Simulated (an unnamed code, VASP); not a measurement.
## Al32H (interstitial H in fcc Al, hop from a tetrahedral to the next octahedral site) in two plane-wave programs

Aim: how closely do two programs agree when they are given the same cell, functional and k mesh? Of the first pair: The structure shown is the start of the unnamed-code relaxation below; VASP solves that cell, so the two are compared at the walk's first step.

Calculated with the unnamed code; plane waves, with VASP 6.6.1 beside it; PBE with D3(BJ).

### Step 1. Starting point

The cell holds 33 atoms: 32 Al and 1 H. Its edges and angles: a = 7.967 Å, b = 7.967 Å, c = 7.967 Å, α = 90.0°, β = 90.0°, γ = 90.0°. It derives from Al (Al (Fm-3m)). Nearest the centre at fractional (0.375, 0.375, 0.375): H33 at 0.00 Å, Al8 at 1.72 Å, Al18 at 1.72 Å, Al11 at 1.72 Å, Al29 at 1.72 Å, Al3 at 3.30 Å, Al4 at 3.30 Å, Al2 at 3.30 Å.

### Step 2. The unnamed code: relaxation, PBE with D3(BJ)

The unnamed code runs on its default PAW (the set named soft_2) files.

The two programs are compared at the cell with which this relaxation starts, whose forces are those of its first step.

The input, input.yaml:

```yaml
relax:
  f_tol: 0.02
  max_steps: 80
  escape_saddle: false
crystal:
  lattice:
    - [7.96731446, 0.0, 0.0]
    - [0.0, 7.96731446, 0.0]
    - [0.0, 0.0, 7.96731446]
  atoms:
    - { symbol: Al, position: [0.0, 0.0, 0.0] }
    - { symbol: Al, position: [0.0, 0.25, 0.25] }
    - { symbol: Al, position: [0.25, 0.0, 0.25] }
    - { symbol: Al, position: [0.25, 0.25, 0.0] }
    - { symbol: Al, position: [0.0, 0.0, 0.5] }
    - { symbol: Al, position: [0.0, 0.25, 0.75] }
    - { symbol: Al, position: [0.25, 0.0, 0.75] }
    - { symbol: Al, position: [0.25, 0.25, 0.5] }
    - { symbol: Al, position: [0.0, 0.5, 0.0] }
    - { symbol: Al, position: [0.0, 0.75, 0.25] }
    - { symbol: Al, position: [0.25, 0.5, 0.25] }
    - { symbol: Al, position: [0.25, 0.75, 0.0] }
    - { symbol: Al, position: [0.0, 0.5, 0.5] }
    - { symbol: Al, position: [0.0, 0.75, 0.75] }
    - { symbol: Al, position: [0.25, 0.5, 0.75] }
    - { symbol: Al, position: [0.25, 0.75, 0.5] }
    - { symbol: Al, position: [0.5, 0.0, 0.0] }
    - { symbol: Al, position: [0.5, 0.25, 0.25] }
    - { symbol: Al, position: [0.75, 0.0, 0.25] }
    - { symbol: Al, position: [0.75, 0.25, 0.0] }
    - { symbol: Al, position: [0.5, 0.0, 0.5] }
    - { symbol: Al, position: [0.5, 0.25, 0.75] }
    - { symbol: Al, position: [0.75, 0.0, 0.75] }
    - { symbol: Al, position: [0.75, 0.25, 0.5] }
    - { symbol: Al, position: [0.5, 0.5, 0.0] }
    - { symbol: Al, position: [0.5, 0.75, 0.25] }
    - { symbol: Al, position: [0.75, 0.5, 0.25] }
    - { symbol: Al, position: [0.75, 0.75, 0.0] }
    - { symbol: Al, position: [0.5, 0.5, 0.5] }
    - { symbol: Al, position: [0.5, 0.75, 0.75] }
    - { symbol: Al, position: [0.75, 0.5, 0.75] }
    - { symbol: Al, position: [0.75, 0.75, 0.5] }
    - { symbol: H, position: [0.375, 0.375, 0.375] }
basis:
  ecutwfc: 420
  xc_grid: 2
hamiltonian:
  xc: pbe
  dispersion: d3bj
kpoints:
  mp_grid: { grid: [3, 3, 3] }
scf:
  occupations: { method: methfessel_paxton, width: 0.1 }
  max_iter: 120
output:
  forces: true
checkpoint:
  write: "../start.run"
  compress: false
  write_wavefunctions: true
  write_every: 100000
```

Run with:

```bash
dft run input.yaml --threads 2 --pin off --max-ram 3768MiB --backend cpu --events-out ev --progress --plain --runs-dir out
```

Numbers of over 12 decimals in the logs are rounded to 6 here.

Output:

```text
Engine: dft, aarch64-unknown-linux-gnu
Pseudopotentials: kind: paw
Pseudopotential: Al, paw, valence charge 3, recommended cutoff 420 eV (normal), Al.paw
Pseudopotential: H, paw, valence charge 1, recommended cutoff 420 eV (normal), H.paw
Functional definition: PBE
  parameter kappa = 0.804
  parameter beta = 0.066725
  exchange = pbe_x(kappa = kappa, mu = beta*pi^2/3)
  correlation = pbe_c(beta = beta)
Crystal: 33 atoms, lattice volume = 505.750 Å³
Basis set: ecut = 420 eV, 9843 PW (Γ), exchange–correlation on 108×108×108 points (8 copies of the dense FFT grid, shifted against one another)
Bands: 82, of which v1, the nominal top of the filled ones, is band 49 counted from 1 (48 counted from 0)
Symmetry: 24 space group operations
Space group: P-43m (ITA 215), of the structure as read, at distance tolerance 8.0e-5 Å
k-points: 4 of 27 (time reversal used)
Non-local potential: Al, projectors of the file, l = 0: 2, l = 1: 2, l = 2: 1
Non-local potential: H, projectors of the file, l = 0: 2, l = 1: 1
PAW form: soft (Blöchl's): semilocal exchange-correlation on the pseudo side does not see the compensation charge
PAW one-centre angular grid: Al, 110 points (default); XC on 64 Gauss nodes
PAW one-centre angular grid: H, 110 points (default); XC on 64 Gauss nodes
Initial density: superposition of atomic densities (neutral atoms: chi_scale 0, normalization atom), corrected by the library's trained network
Initial wavefunctions: pseudopotential atomic-orbital guess
Functional: x = pbe(κ = 0.804, μ = 0.219515), c = pbe(β = 0.066725)
SCF iter   1: F=—  HF=-17226.702864 eV  |F-HF|=—  |Δ(HF+E_count)|=         —  Δρ=1.11e-3  dr2=6.67e-3  ethr=1.77e-3  ⟨swp⟩=8.0  Hψ=1693  notcnv=0  defer=3
preconditioner: auto → Kerker (q_TF=auto, 2.072 Å⁻¹)  [metal: Δε(μ)=0.062 eV  Ē_g=7.140 eV  σ=0.100 eV  W_gap=0.48  n_scr=80 (ndim 8)  ℏωp=16.3 eV  f_vac=0.000  D(μ)=12.79/eV (n_scr^D=80)]
SCF iter   2: F=—  HF=-17226.703178 eV  |F-HF|=—  |Δ(HF+E_count)|=   3.14e-4  S|Δr|=    0.00e0  Δρ=6.63e-4  dr2=2.47e-3  ethr=6.88e-6  ⟨swp⟩=2.0  Hψ=422  notcnv=0  defer=4
SCF iter   3: F=—  HF=-17226.702828 eV  |F-HF|=—  |Δ(HF+E_count)|=   3.51e-4  S|Δr|=    0.00e0  Δρ=7.47e-5  dr2=6.16e-5  ethr=2.55e-6  ⟨swp⟩=2.0  Hψ=409  notcnv=0  defer=4
SCF iter   4: F=-17226.702815 eV  HF=-17226.702819 eV  |F-HF|=3.80e-6  |Δ(HF+E_count)|=   8.80e-6  S|Δr|=    0.00e0  Δρ=2.32e-5  dr2=5.50e-6  ethr=1.03e-8  ⟨swp⟩=4.0  Hψ=880  notcnv=0
SCF 1 converged in 4 iterations: F = -17226.702815 eV  dr2 = 5.50e-6
  greatest PAW one-centre occupation: 0.454 electrons in one spin orbital (limit 2), on the Al atom at site 28 (counted from 0), in its partial waves of l = 0
relax step   1: F+E_penalty+E_count = -17226.70281502 eV  Δ(F+E_penalty+E_count) = +0.000e0 eV  max|allowed force component| = 8.102e-1 eV/Å  Δτ_max = 0.0000 Å  (4 SCF iters, dr2 threshold 1.00e-5 eV, accepted)
Initial density: handed on by an earlier stage of this run
Initial wavefunctions: those handed on with the density
iter 1 solved again at ethr=1.43e-4 eV; its pass at ethr=3.10e-3 eV (dr2=1.39e-1 eV) is discarded
SCF iter   1: F=—  HF=-17227.030357 eV  |F-HF|=—  |Δ(HF+E_count)|=         —  Δρ=2.77e-3  dr2=1.29e-1  ethr=1.43e-4  ⟨swp⟩=1.0  Hψ=1363  notcnv=0  defer=66
preconditioner: auto → Resta (q_TF=auto, 2.072 Å⁻¹)  ε∞=6.2  [insulator: Δε(μ)=0.071 eV  Ē_g=7.128 eV  σ=0.100 eV  W_gap=0.55  n_scr=80 (ndim 8)  ℏωp=16.3 eV  f_vac=0.000  D(μ)=13.87/eV (n_scr^D=80)  ε∞_Penn≈6.2]
SCF iter   2: F=—  HF=-17227.006862 eV  |F-HF|=—  |Δ(HF+E_count)|=   2.35e-2  S|Δr|=    0.00e0  Δρ=1.11e-3  dr2=9.71e-3  ethr=1.33e-4  ⟨swp⟩=2.0  Hψ=331  notcnv=0  defer=66
SCF iter   3: F=—  HF=-17227.004593 eV  |F-HF|=—  |Δ(HF+E_count)|=   2.27e-3  S|Δr|=    0.00e0  Δρ=3.73e-4  dr2=8.75e-4  ethr=1.00e-5  ⟨swp⟩=2.0  Hψ=409  notcnv=0  defer=66
SCF iter   4: F=—  HF=-17227.004440 eV  |F-HF|=—  |Δ(HF+E_count)|=   1.53e-4  S|Δr|=    0.00e0  Δρ=1.00e-4  dr2=4.77e-5  ethr=9.02e-7  ⟨swp⟩=2.0  Hψ=432  notcnv=0  defer=68
SCF iter   5: F=-17227.004437 eV  HF=-17227.004437 eV  |F-HF|=4.62e-7  |Δ(HF+E_count)|=   3.32e-6  S|Δr|=    0.00e0  Δρ=1.78e-5  dr2=1.61e-6  ethr=4.23e-8  ⟨swp⟩=3.5  Hψ=732  notcnv=0
SCF 2 converged in 5 iterations: F = -17227.004437 eV  dr2 = 1.61e-6
  greatest PAW one-centre occupation: 0.454 electrons in one spin orbital (limit 2), on the Al atom at site 31 (counted from 0), in its partial waves of l = 0
relax step   2: F+E_penalty+E_count = -17227.00443669 eV  Δ(F+E_penalty+E_count) = -3.016e-1 eV  max|allowed force component| = 1.696e-1 eV/Å  Δτ_max = 0.0901 Å  (5 SCF iters, dr2 threshold 4.10e-5 eV, accepted)
SCF iter   1: F=—  HF=-17227.026327 eV  |F-HF|=—  |Δ(HF+E_count)|=         —  Δρ=8.72e-4  dr2=8.52e-3  ethr=1.99e-4  ⟨swp⟩=5.0  Hψ=928  notcnv=0  defer=18
[...]
Free energy (F): -17227.024452 eV
Harris-Foulkes:  -17227.024452 eV  (|F-HF|=9.86e-9)
Internal energy: -17227.031931 eV  (E = F + TS)
E sigma→0 (E₀):  -17227.026322 eV
Entropy (-TS):   0.007479 eV (0.227 meV/atom)
Fermi energy:    8.249267 eV
--- Per-component energies (eV) ---
  E_band       = 371.300216
  E_kinetic    = 766.698903
  E_local      = 325.309411  (includes V_loc(G=0)·N_el)
  E_nonlocal   = 337.013119
  E_hartree    = 7.716413
  E_xc         = -1291.648821
  E_vxc        = -952.803510  (∫ρ·V_xc dr)
  E_paw        = -14958.255539  (= ΣΔE_a)
  E_vpaw       = -120.349043  (= ΣTr[D̂ρ^β])
  E_aug_tail   = -0.001292  (compensation charges beyond the density's cutoff)
  E_ewald      = -2402.451666
  E_disp       = -11.412461  (pairwise vdW)
  E_smearing   = 0.007479  (= −TS)
  E_closure    = 0.000000  (closes the sum)
  Σ components = -17227.024452   (vs F -17227.024452, Δ=0.00e0)
--- Forces (eV/Å), atoms counted from 1 ---
  atom   1  Al    -0.00192489    -0.00192489    -0.00192489
  atom   2  Al    -0.00298063    -0.00265105    -0.00265105
  atom   3  Al    -0.00265105    -0.00298063    -0.00265105
  atom   4  Al    -0.00265105    -0.00265105    -0.00298063
  atom   5  Al     0.00364981     0.00364981     0.00730111
  atom   6  Al     0.00364981    -0.00730111    -0.00364981
  atom   7  Al    -0.00730111     0.00364981    -0.00364981
  atom   8  Al     0.00119848     0.00119848    -0.00119848
  atom   9  Al     0.00364981     0.00730111     0.00364981
  atom  10  Al     0.00364981    -0.00364981    -0.00730111
  atom  11  Al     0.00119848    -0.00119848     0.00119848
  atom  12  Al    -0.00730111    -0.00364981     0.00364981
  atom  13  Al    -0.00298063     0.00265105     0.00265105
  atom  14  Al    -0.00192489     0.00192489     0.00192489
  atom  15  Al    -0.00265105     0.00265105     0.00298063
  atom  16  Al    -0.00265105     0.00298063     0.00265105
  atom  17  Al     0.00730111     0.00364981     0.00364981
  atom  18  Al    -0.00119848     0.00119848     0.00119848
  atom  19  Al    -0.00364981     0.00364981    -0.00730111
  atom  20  Al    -0.00364981    -0.00730111     0.00364981
  atom  21  Al     0.00265105    -0.00298063     0.00265105
  atom  22  Al     0.00265105    -0.00265105     0.00298063
  atom  23  Al     0.00192489    -0.00192489     0.00192489
  atom  24  Al     0.00298063    -0.00265105     0.00265105
  atom  25  Al     0.00265105     0.00265105    -0.00298063
  atom  26  Al     0.00265105     0.00298063    -0.00265105
  atom  27  Al     0.00298063     0.00265105    -0.00265105
  atom  28  Al     0.00192489     0.00192489    -0.00192489
  atom  29  Al    -0.00119848    -0.00119848    -0.00119848
  atom  30  Al     0.00730111    -0.00364981    -0.00364981
  atom  31  Al    -0.00364981     0.00730111    -0.00364981
  atom  32  Al    -0.00364981    -0.00364981     0.00730111
  atom  33  H      0.00000000    -0.00000000    -0.00000000
  max |Σ_I F_I| component: 9.53e-17 eV/Å
--- Band table (eV) ---
  k-point 0: bands = [... 45 lower, 8.4548, 8.4548, 8.4548, 8.5192, 8.5192, 8.5192, 9.0422, 9.5850, ... 29 higher]
  k-point 1: bands = [... 45 lower, 7.7505, 7.7663, 7.7663, 8.2726, 8.4401, 8.4401, 8.4620, 9.0300, ... 29 higher]
  k-point 2: bands = [... 45 lower, 7.2759, 8.1456, 8.2005, 8.8391, 8.9253, 9.3074, 9.3566, 9.3703, ... 29 higher]
  k-point 3: bands = [... 45 lower, 8.1217, 8.1217, 8.1643, 8.1756, 8.1756, 8.8616, 9.2380, 9.4164, ... 29 higher]
--- Relaxed structure (4 steps of the walk, 4 accepted, 0 SCFs on fresh bases) ---
  F+E_penalty+E_count = -17227.02445199 eV   max|allowed force component| = 7.301e-3 eV/Å
  atoms:
    - { symbol: Al, position: [0.000183167, 0.000183167, 0.000183167] }
    - { symbol: Al, position: [0.000920665, 0.250515, 0.250515] }
    - { symbol: Al, position: [0.250515, 0.000920665, 0.250515] }
    - { symbol: Al, position: [0.250515, 0.250515, 0.000920665] }
    - { symbol: Al, position: [-0.00213957, -0.00213957, 0.500504] }
    - { symbol: Al, position: [-0.00213957, 0.249496, 0.752140] }
    - { symbol: Al, position: [0.249496, -0.00213957, 0.752140] }
    - { symbol: Al, position: [0.241201, 0.241201, 0.508799] }
    - { symbol: Al, position: [-0.00213957, 0.500504, -0.00213957] }
    - { symbol: Al, position: [-0.00213957, 0.752140, 0.249496] }
    - { symbol: Al, position: [0.241201, 0.508799, 0.241201] }
    - { symbol: Al, position: [0.249496, 0.752140, -0.00213957] }
    - { symbol: Al, position: [0.000920665, 0.499485, 0.499485] }
    - { symbol: Al, position: [0.000183167, 0.749817, 0.749817] }
    - { symbol: Al, position: [0.250515, 0.499485, 0.749079] }
    - { symbol: Al, position: [0.250515, 0.749079, 0.499485] }
    - { symbol: Al, position: [0.500504, -0.00213957, -0.00213957] }
    - { symbol: Al, position: [0.508799, 0.241201, 0.241201] }
    - { symbol: Al, position: [0.752140, -0.00213957, 0.249496] }
    - { symbol: Al, position: [0.752140, 0.249496, -0.00213957] }
    - { symbol: Al, position: [0.499485, 0.000920665, 0.499485] }
    - { symbol: Al, position: [0.499485, 0.250515, 0.749079] }
    - { symbol: Al, position: [0.749817, 0.000183167, 0.749817] }
    - { symbol: Al, position: [0.749079, 0.250515, 0.499485] }
    - { symbol: Al, position: [0.499485, 0.499485, 0.000920665] }
    - { symbol: Al, position: [0.499485, 0.749079, 0.250515] }
    - { symbol: Al, position: [0.749079, 0.499485, 0.250515] }
    - { symbol: Al, position: [0.749817, 0.749817, 0.000183167] }
    - { symbol: Al, position: [0.508799, 0.508799, 0.508799] }
    - { symbol: Al, position: [0.500504, 0.752140, 0.752140] }
    - { symbol: Al, position: [0.752140, 0.500504, 0.752140] }
    - { symbol: Al, position: [0.752140, 0.752140, 0.500504] }
    - { symbol: H, position: [0.375, 0.375, 0.375] }
```

It took 44 s on 2 threads of Arm Neoverse N1, shared host; peak memory 0.77 GiB.

### Step 3. VASP: single point, PBE with D3(BJ), start cell, pair 1

The same cell, functional, mesh and smearing now go to VASP, with its own data sets.

Lines of VASP's logs that name or quote its potential files are left out.

The input, INCAR:

```
SYSTEM = Al32H
PREC = Accurate
ENCUT = 400
EDIFF = 1E-06
NELM = 120
ISMEAR = 1
SIGMA = 0.1
LREAL = Auto
ALGO = Normal
GGA = PE
IVDW = 12
NBANDS = 72
LORBIT = 11
LWAVE = .FALSE.
LCHARG = .FALSE.
ISIF = 2
LASPH = .TRUE.
GGA_COMPAT = .FALSE.
KPAR = 4
```

The input, POSCAR:

```
Al32H
1.0
    7.9673144643      0.0000000000      0.0000000000
    0.0000000000      7.9673144643      0.0000000000
    0.0000000000      0.0000000000      7.9673144643
Al H
32 1
Direct
    0.9999999999      0.9999999999      0.9999999999
    0.9999999999      0.2500000481      0.2500000481
    0.2500000481      0.9999999999      0.2500000481
    0.2500000481      0.2500000481      0.9999999999
    0.9999999999      0.9999999999      0.4999999708
    0.9999999999      0.2500000481      0.7500000190
    0.2500000481      0.9999999999      0.7500000190
    0.2500000481      0.2500000481      0.4999999708
    0.9999999999      0.4999999708      0.9999999999
    0.9999999999      0.7500000190      0.2500000481
    0.2500000481      0.4999999708      0.2500000481
    0.2500000481      0.7500000190      0.9999999999
    0.9999999999      0.4999999708      0.4999999708
    0.9999999999      0.7500000190      0.7500000190
    0.2500000481      0.4999999708      0.7500000190
    0.2500000481      0.7500000190      0.4999999708
    0.4999999708      0.9999999999      0.9999999999
    0.4999999708      0.2500000481      0.2500000481
    0.7500000190      0.9999999999      0.2500000481
    0.7500000190      0.2500000481      0.9999999999
    0.4999999708      0.9999999999      0.4999999708
    0.4999999708      0.2500000481      0.7500000190
    0.7500000190      0.9999999999      0.7500000190
    0.7500000190      0.2500000481      0.4999999708
    0.4999999708      0.4999999708      0.9999999999
    0.4999999708      0.7500000190      0.2500000481
    0.7500000190      0.4999999708      0.2500000481
    0.7500000190      0.7500000190      0.9999999999
    0.4999999708      0.4999999708      0.4999999708
    0.4999999708      0.7500000190      0.7500000190
    0.7500000190      0.4999999708      0.7500000190
    0.7500000190      0.7500000190      0.4999999708
    0.3750000095      0.3750000095      0.3750000095
```

The input, KPOINTS:

```
Automatic mesh
0
Gamma
3 3 3
0 0 0
```

Potentials, in the order of the species: Al and H (PBE family, release 64).

Run with:

```bash
mpirun -np 4 vasp_std
```

Output:

```text
[banner, memory and clock lines left out]
running    4 mpi-ranks, on    1 nodes
[...]
LDA part: xc-table for (Slater+PW92), standard interpolation
 POSCAR, INCAR and KPOINTS ok, starting setup
[...]
entering main loop
       N       E                     dE             d eps       ncg     rms          rms(c)
DAV:   1     0.103797827106E+03    0.10380E+03   -0.28702E+04   576   0.874E+02
DAV:   2    -0.112217833089E+03   -0.21602E+03   -0.20286E+03   696   0.132E+02
DAV:   3    -0.123465339268E+03   -0.11248E+02   -0.10854E+02   704   0.257E+01
DAV:   4    -0.123643335578E+03   -0.17800E+00   -0.17665E+00   664   0.352E+00
[...]
DAV:  11    -0.122597391890E+03    0.53856E-04   -0.13023E-04   680   0.322E-02    0.549E-02
DAV:  12    -0.122597379173E+03    0.12717E-04   -0.64516E-05   648   0.183E-02    0.110E-02
DAV:  13    -0.122597379569E+03   -0.39555E-06   -0.66399E-06   576   0.646E-03
   1 F= -.13400656E+03 E0= -.13400835E+03  d E =0.534050E-02
```

Parts of OUTCAR (step 3):

```text
 Edisp (eV)  -11.40919

  Total       3.68361     3.68361     3.68361    -0.00000    -0.00000     0.00000
  in kB      11.66941    11.66941    11.66941    -0.00000    -0.00000     0.00000
  external pressure =       11.67 kB  Pullay stress =        0.00 kB

 POSITION                                       TOTAL-FORCE (eV/Angst)
 -----------------------------------------------------------------------------------
      7.96731      7.96731      7.96731        -0.007384     -0.007384     -0.007384
      7.96731      1.99183      1.99183         0.032121      0.005844      0.005844
      1.99183      7.96731      1.99183         0.005844      0.032121      0.005844
      1.99183      1.99183      7.96731         0.005844      0.005844      0.032121
      7.96731      7.96731      3.98366        -0.020764     -0.020764      0.004421
      7.96731      1.99183      5.97549        -0.020764     -0.004421      0.020764
      1.99183      7.96731      5.97549        -0.004421     -0.020764      0.020764
      1.99183      1.99183      3.98366        -0.809374     -0.809374      0.809374
      7.96731      3.98366      7.96731        -0.020764      0.004421     -0.020764
      7.96731      5.97549      1.99183        -0.020764      0.020764     -0.004421
      1.99183      3.98366      1.99183        -0.809374      0.809374     -0.809374
      1.99183      5.97549      7.96731        -0.004421      0.020764     -0.020764
      7.96731      3.98366      3.98366         0.032121     -0.005844     -0.005844
      7.96731      5.97549      5.97549        -0.007384      0.007384      0.007384
[...]
-----------------------------------------------------------------------------------
    total drift:                               -0.000000     -0.000000     -0.000000

  FREE ENERGIE OF THE ION-ELECTRON SYSTEM (eV)
  ---------------------------------------------------
  free  energy   TOTEN  =      -134.0065648570 eV

  energy  without entropy=     -134.0119053599  energy(sigma->0) =     -134.00834502

[... 3 further parts left out ...]
[key lines of the parts left out:]
E-fermi :   8.3214
```

Dispersion corrections of this kind ignore metallic screening and tend to overbind metals.

(Part 1 of 2 ends here.)

[Lines on the potential files, build, host, timing and source positions are cut from VASP's logs without a mark.]

[Logs are printed without paths, hosts, clocks, repeated set-up lines and the standing remarks that a program may print on its own settings, such as how far it seeks lower states.]

[Hosts, paths, dates, database ids (printed as entryN), source tags and the programs' standing remarks are cut or masked in the printed files.]

[VASP runs that did not converge can be left out without a line of their own.]
